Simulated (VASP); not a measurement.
# MgAlAs (P4/nmm) in VASP: a series of runs

Runs on MgAlAs. Level: PBE. Tasks: single point, relaxation of cell and atoms.

All numbers are computed with VASP 6.6.1; they aren't measurements. Logs are shortened: lines on timing, memory, paths and dates and some standing lists are left out, and cuts for length are marked.

## Step 1: The cell of the first run

It takes space group P4/nmm (No. 129, tetragonal). The conventional cell has a = 3.861 Å, b = 3.861 Å, c = 7.804 Å, α = 90.00°, β = 90.00°, γ = 90.00°. Within 3.7 Å of As (site symmetry 4mm) lie 5 Mg at 2.77 to 2.78 Å and 4 Al at 2.97 Å. Within 3.6 Å of Al (site symmetry -4m2) lie 4 Al at 2.73 Å and 4 As at 2.97 Å and 4 Mg at 3.38 Å. Within 3.7 Å of Mg (site symmetry 4mm) lie 5 As at 2.77 to 2.78 Å and 4 Al at 3.38 Å and 4 Mg at 3.55 Å.

## Step 2: Single point, PBE

INCAR reads:

```
SYSTEM = MgAlAs
PREC = Accurate
ENCUT = 520
EDIFF = 1E-6
ISMEAR = -1
SIGMA = 0.05
LREAL = .False.
LASPH = .True.
NELM = 60
ALGO = Normal
ISIF = 2
LWAVE = .False.
LCHARG = .False.
GGA = PE
NBANDS = 19
```

KPOINTS reads:

```
Automatic mesh
0
Gamma
  6 6 4
  0 0 0
```

POSCAR reads:

```
MgAlAs
1.0
    3.8608789322      0.0000000000      0.0000000000
    0.0000000000      3.8608789322      0.0000000000
    0.0000000000      0.0000000000      7.8040864718
As Al Mg
2 2 2
Direct
    0.5000000000      0.0000000000      0.2894396179
    0.0000000000      0.5000000000      0.7105603821
    0.5000000000      0.5000000000      0.0000000000
    0.0000000000      0.0000000000      0.0000000000
    0.5000000000      0.0000000000      0.6449615010
    0.0000000000      0.5000000000      0.3550384990
```

Potentials or basis: VASP PAW PBE potentials, release 64 (As, Al, Mg).

Run with:

```bash
> cat potpaw_PBE.64/As/POTCAR potpaw_PBE.64/Al/POTCAR potpaw_PBE.64/Mg/POTCAR > POTCAR
> mpirun -np 1 vasp_std > vasp.out
```

OUTCAR:

```text
SYSTEM = MgAlAs
   PREC = Accurate
   ENCUT = 520
   EDIFF = 1E-6
   ISMEAR = -1
   LREAL = .False.
   LASPH = .True.
   NELM = 60
   ISIF = 2
   GGA = PE

 ion  position               nearest neighbor table
   1  0.500  0.000  0.289-   5 2.77   6 2.78   6 2.78   6 2.78   6 2.78   3 2.97   4 2.97   4 2.97
                             3 2.97
   2  0.000  0.500  0.711-   6 2.77   5 2.78   5 2.78   5 2.78   5 2.78   3 2.97   3 2.97   4 2.97
                             4 2.97
   3  0.500  0.500  0.000-   4 2.73   4 2.73   4 2.73   4 2.73   2 2.97   2 2.97   1 2.97   1 2.97
                             5 3.38   6 3.38   6 3.38   5 3.38
   4  0.000  0.000  0.000-   3 2.73   3 2.73   3 2.73   3 2.73   2 2.97   1 2.97   1 2.97   2 2.97
                             5 3.38   6 3.38   5 3.38   6 3.38
   5  0.500  0.000  0.645-   1 2.77   2 2.78   2 2.78   2 2.78   2 2.78   3 3.38   4 3.38   4 3.38
                             3 3.38   6 3.55   6 3.55   6 3.55   6 3.55
   6  0.000  0.500  0.355-   2 2.77   1 2.78   1 2.78   1 2.78   1 2.78   4 3.38   4 3.38   3 3.38
                             3 3.38   5 3.55   5 3.55   5 3.55   5 3.55

  LATTYP: Found a simple tetragonal cell.
 ALAT       =     3.8608789322
 C/A-ratio  =     2.0213237993

  Lattice vectors:

 A1 = (   3.8608789322,   0.0000000000,   0.0000000000)
 A2 = (   0.0000000000,   3.8608789322,   0.0000000000)
 A3 = (   0.0000000000,   0.0000000000,   7.8040864718)

Analysis of symmetry for initial positions (statically):
=====================================================================
 Subroutine PRICEL returns:
 Original cell was already a primitive cell.

 Routine SETGRP: Setting up the symmetry group for a
 simple tetragonal supercell.

 Subroutine GETGRP returns: Found 16 space group operations
 (whereof  8 operations were pure point group operations)
 out of a pool of 16 trial point group operations.

The static configuration has the point symmetry D_2d.
 The point group associated with its full space group is D_4h.

Analysis of symmetry for dynamics (positions and initial velocities):
=====================================================================
 Subroutine PRICEL returns:
 Original cell was already a primitive cell.

 Routine SETGRP: Setting up the symmetry group for a
 simple tetragonal supercell.

 Subroutine GETGRP returns: Found 16 space group operations
 (whereof  8 operations were pure point group operations)
 out of a pool of 16 trial point group operations.

The dynamic configuration has the point symmetry D_2d.
 The point group associated with its full space group is D_4h.
[... 111 lines left out ...]
   IBRION =     -1    ionic relax: 0-MD 1-quasi-New 2-CG
   NFREE  =      0    steps in history (QN), initial steepest desc. (CG)
   ISIF   =      2    stress and relaxation
   ISYM   =      2    0-nonsym 1-usesym 2-fastsym
   POTIM  = 0.5000    time-step for ionic-motion
   TEBEG  =    0.0;   TEEND  =   0.0 temperature during run
   PSTRESS=    0.0 pullay stress
   NELECT =      20.0000    total number of electrons
   NUPDOWN=      -1.0000    fix difference up-down
   EMIN   =  10.00;   EMAX   =-10.00  energy-range for DOS
   EFERMI =   0.00;   METHOD = LEGACY
   ISMEAR =    -1;   SIGMA  =   0.05  broadening in eV -4-tet -1-fermi 0-gaus
   EFERMI_NEDOS =   21; number of points for ismear=-14 and -15
   IALGO  =     38    algorithm
   IMIX   =      4    mixing-type and parameters
     AMIX     =   0.40;   BMIX     =  1.00
     AMIX_MAG =   1.60;   BMIX_MAG =  1.00
  volume/ion in A,a.u.               =      19.39       130.84
  Fermi-wavevector in a.u.,A,eV,Ry     =   0.910304  1.720226 11.274526  0.828654
  Thomas-Fermi vector in A             =   2.034451
   LORBIT       =      0    0 simple, 1 ext, 2 COOP (PROOUT), +10 PAW based schemes
   GGA     = PE    functional components
   LHFCALC =     F    Hartree Fock is set to
   AEXX    =    0.0000 exact exchange contribution
   IVDW    =     0    specifies the selected vdW correction
   LEPSILON=     F    determine dielectric tensor
   LRPA    =     F    only Hartree local field effects (RPA)
 non-spin polarized calculation
  energy-cutoff  :      520.00
  volume of cell :      116.33
 maximum number of plane-waves:      3164
 NGX is ok and might be reduce to    30
   NGX = 15   NGY = 15   NGZ = 29

 number of electron      20.0000000 magnetization

 Free energy of the ion-electron system (eV)
  ---------------------------------------------------
  ext. energy  EPLUGINS =         0.00000000
  ---------------------------------------------------
  free energy    TOTEN  =       -20.87638101 eV

  energy without entropy =      -20.85373142  energy(sigma->0) =      -20.86505622

 E-fermi :   5.1805     XC(G=0):  -9.6788

 val. band max:        5.1656225064   @ k =   0.3333   0.3333   0.2500
 cond. band min:       5.1872427818   @ k =   0.5000   0.0000   0.0000
 fundamental gap:      0.0216202754
 Fermi energy:         5.1805124594

 k-point     1 :       0.0000    0.0000    0.0000
  band No.  band energies     occupation
      1      -6.8886      2.00000
      2      -5.9272      2.00000
      3      -2.6955      2.00000
      4       2.3472      2.00000
      5       3.0981      2.00000
      6       3.2309      2.00000
[... 505 lines left out ...]
      6       1.6030      2.00000
[... 11 lines left out ...]
     18      10.4696      0.00000
     19      11.3053      0.00000

 [... further k-points ...]

------------------------ aborting loop because EDIFF is reached ----------------------------------------

  FORCE on cell =-STRESS in cart. coord.  units (eV):
  Direction    XX          YY          ZZ          XY          YZ          ZX
  --------------------------------------------------------------------------------------
  -------------------------------------------------------------------------------------
  Total       -0.0193090     -0.0193090     -0.0283134      0.0000000      0.0000000      0.0000000
  in kB       -0.2659349     -0.2659349     -0.3899489      0.0000000      0.0000000      0.0000000
  external PRESSURE =      -0.3072729 kB  Pullay stress =       0.0000000 kB

 VOLUME and BASIS-vectors are now :
 -----------------------------------------------------------------------------
  energy-cutoff  :      520.00
  volume of cell :      116.33
      direct lattice vectors                 reciprocal lattice vectors
     3.860878932  0.000000000  0.000000000     0.259008381  0.000000000  0.000000000
     0.000000000  3.860878932  0.000000000     0.000000000  0.259008381  0.000000000
     0.000000000  0.000000000  7.804086472     0.000000000  0.000000000  0.128137996

 POSITION                                       TOTAL-FORCE (eV/Angst)
 -----------------------------------------------------------------------------------
      1.93044      0.00000      2.25881         0.000000      0.000000      0.003782
      0.00000      1.93044      5.54527         0.000000      0.000000     -0.003782
      1.93044      1.93044      0.00000         0.000000      0.000000      0.000000
      0.00000      0.00000      0.00000         0.000000      0.000000      0.000000
      1.93044      0.00000      5.03334         0.000000      0.000000      0.002365
      0.00000      1.93044      2.77075         0.000000     -0.000000     -0.002365
 -----------------------------------------------------------------------------------
    total drift:                               -0.000000     -0.000000     -0.000000

  FREE ENERGIE OF THE ION-ELECTRON SYSTEM (eV)
  ---------------------------------------------------
  free  energy   TOTEN  =       -20.8763810133 eV

  energy  without entropy=      -20.8537314201  energy(sigma->0) =      -20.86505622
```

OSZICAR:

```text
N       E                     dE             d eps       ncg     rms          rms(c)
DAV:   1     0.437558545367E+02    0.43756E+02   -0.70784E+03  1140   0.825E+02
DAV:   2    -0.175027050749E+02   -0.61259E+02   -0.58277E+02  1469   0.124E+02
DAV:   3    -0.213410086216E+02   -0.38383E+01   -0.38017E+01  1441   0.287E+01
DAV:   4    -0.213818421111E+02   -0.40833E-01   -0.40811E-01  1357   0.350E+00
DAV:   5    -0.213825062498E+02   -0.66414E-03   -0.66410E-03  1446   0.467E-01    0.372E+00
DAV:   6    -0.209672321225E+02    0.41527E+00   -0.53523E-01  1235   0.277E+00    0.214E+00
DAV:   7    -0.208827620329E+02    0.84470E-01   -0.26817E-01  1379   0.208E+00    0.740E-01
DAV:   8    -0.208767546620E+02    0.60074E-02   -0.19589E-02  1269   0.703E-01    0.195E-01
DAV:   9    -0.208764068952E+02    0.34777E-03   -0.18510E-03  1346   0.209E-01    0.992E-02
DAV:  10    -0.208763876600E+02    0.19235E-04   -0.95958E-05  1330   0.508E-02    0.447E-02
DAV:  11    -0.208763823548E+02    0.53052E-05   -0.39135E-05  1296   0.324E-02    0.589E-03
DAV:  12    -0.208763810901E+02    0.12647E-05   -0.31571E-06  1311   0.889E-03    0.230E-03
DAV:  13    -0.208763810133E+02    0.76748E-07   -0.66319E-07   758   0.367E-03
   1 F= -.20876381E+02 E0= -.20865056E+02  d E =-.226496E-01
```

It took 65 s on 1 thread of AMD EPYC 7R13, shared host; peak memory 0.26 GiB.

What came out:

```yaml
Free_energy: -20.8764 eV
Pressure: 0.0 GPa
Largest_force: 0.004 eV/Å
Band_gap_on_the_k_mesh: zero (bands 10 and 11 overlap by 2.56 eV)
```

Forces in eV/Å, atoms in the order of the input:
```
As   0.000  0.000  0.004
As   0.000  0.000 -0.004
Al   0.000  0.000  0.000
Al   0.000  0.000  0.000
Mg   0.000  0.000  0.002
Mg   0.000  0.000 -0.002
```

## Step 3: Relaxation of cell and atoms, PBE

This run uses another cell than the first one, of 13.14 Å³/atom.

INCAR reads:

```
ALGO = Normal ; EDIFF = 1E-6
EDIFFG = -0.02 ; ENCUT = 600
GGA = PE ; IBRION = 2
ISIF = 3 ; ISMEAR = -1
LASPH = T ; LCHARG = F
LREAL = F ; LWAVE = F
NELM = 80 ; NSW = 70
PREC = Accurate ; SIGMA = 0.05
```

KPOINTS reads:

```
k-points
0
Gamma
  6 6 4
```

POSCAR reads:

```
MgAlAs
1.0
    3.6651628500      0.0000000000      0.0000000000
    0.0000000000      3.6651628500      0.0000000000
    0.0000000000      0.0000000000      5.8701946900
As Al Mg
2 2 2
Direct
    0.5000000000      0.0000000000      0.2540000000
    0.0000000000      0.5000000000      0.7460000000
    0.5000000000      0.5000000000      0.0000000000
    0.0000000000      0.0000000000      0.0000000000
    0.5000000000      0.0000000000      0.6707000000
    0.0000000000      0.5000000000      0.3293000000
```

Potentials or basis: VASP PAW PBE potentials, release 64 (As, Al, Mg).

Run with:

```bash
> cat potpaw_PBE.64/As/POTCAR potpaw_PBE.64/Al/POTCAR potpaw_PBE.64/Mg/POTCAR > POTCAR
> mpirun -np 1 vasp_std > vasp.out
```

It took 7.2 min on 1 thread of AMD EPYC 7R13, shared host; peak memory 0.24 GiB.

The run converged. Its results:

```
Free energy                           : -20.8743 eV
Relaxed volume                        : 19.35 Å³/atom
Relaxed cell                          : a = 3.863 Å, b = 3.863 Å, c = 7.780 Å, α = 90.00°, β = 90.00°, γ = 90.00°
Space group after relaxing (to 0.1 Å) : P4/nmm (No. 129)
Energy gained by relaxing             : 952.7 meV/atom
Ionic steps                           : 19
Pressure after relaxing               : 0.0 GPa
Largest force after relaxing          : 0.014 eV/Å
Band gap on the k mesh                : zero (bands 10 and 11 overlap by 2.59 eV)
```

Forces in eV/Å, atoms in the order of the input:
```
As   0.000  0.000  0.006
As   0.000  0.000 -0.006
Al   0.000  0.000  0.000
Al   0.000  0.000  0.000
Mg   0.000  0.000 -0.014
Mg   0.000  0.000  0.014
```

Stress tensor (GPa, compression positive):
```
0.00 0.00 0.00
0.00 0.00 0.00
0.00 0.00 0.13
```

The path:
```csv
step,energy change (eV),largest force (eV/Å),pressure (GPa),volume (Å³)
1,0.0000,2.8976,54.56,78.86
2,-4.6453,0.1526,-6.91,141.64
3,-5.1949,0.2114,0.10,117.83
4,-5.1976,0.1735,-0.77,119.71
5,-5.1976,0.1920,-0.34,118.78
6,-5.3376,0.3182,-0.56,118.18
7,-5.5275,0.4786,-0.34,116.80
8,-5.5142,0.4058,3.00,112.88
9,-5.6114,0.5266,0.41,115.49
10,-5.6214,0.4296,1.25,114.37
11,-5.6264,0.4901,0.85,114.81
12,-5.6732,0.2632,-0.47,117.37
13,-5.6766,0.2366,-0.86,118.26
14,-5.7113,0.1076,-0.04,116.35
15,-5.7143,0.0395,0.31,115.65
16,-5.7150,0.0396,-0.25,116.64
17,-5.7155,0.0378,-0.02,116.23
18,-5.7158,0.0264,-0.01,116.19
19,-5.7161,0.0143,0.04,116.08
```

Final structure:
```
As Al Mg
1.0
     3.86266    0.00000    0.00000
     0.00000    3.86266    0.00000
     0.00000    0.00000    7.78008
As Al Mg
2 2 2
Direct
  0.50000 0.00000 0.28983
  0.00000 0.50000 0.71017
  0.50000 0.50000 0.00000
  0.00000 0.00000 0.00000
  0.50000 0.00000 0.64646
  0.00000 0.50000 0.35354
```

Levels at points of the mesh, in eV from the Fermi level:
```csv
k point,band 8,band 9,band 10,band 11,band 12,band 13
"(0.00, 0.00, 0.00)",-0.75,-0.75,0.16,0.96,1.36,1.36
"(0.50, 0.00, 0.00)",-0.64,0.02,0.02,1.62,1.62,2.77
"(0.50, 0.50, 0.00)",-3.73,-1.94,-1.94,-1.74,-1.74,3.29
"(0.00, 0.00, 0.50)",-1.35,-0.18,0.85,1.12,1.54,2.07
"(0.50, 0.00, 0.50)",-2.13,-0.62,-0.62,2.56,2.56,2.57
"(0.50, 0.50, 0.50)",-4.14,-0.67,-0.67,-0.63,-0.63,0.99
```

Caveat: the volume moved by over 15 % at a fixed basis, so the end points are rough.

The gap in the log of VASP goes by the Fermi energy; the results here count the filled bands.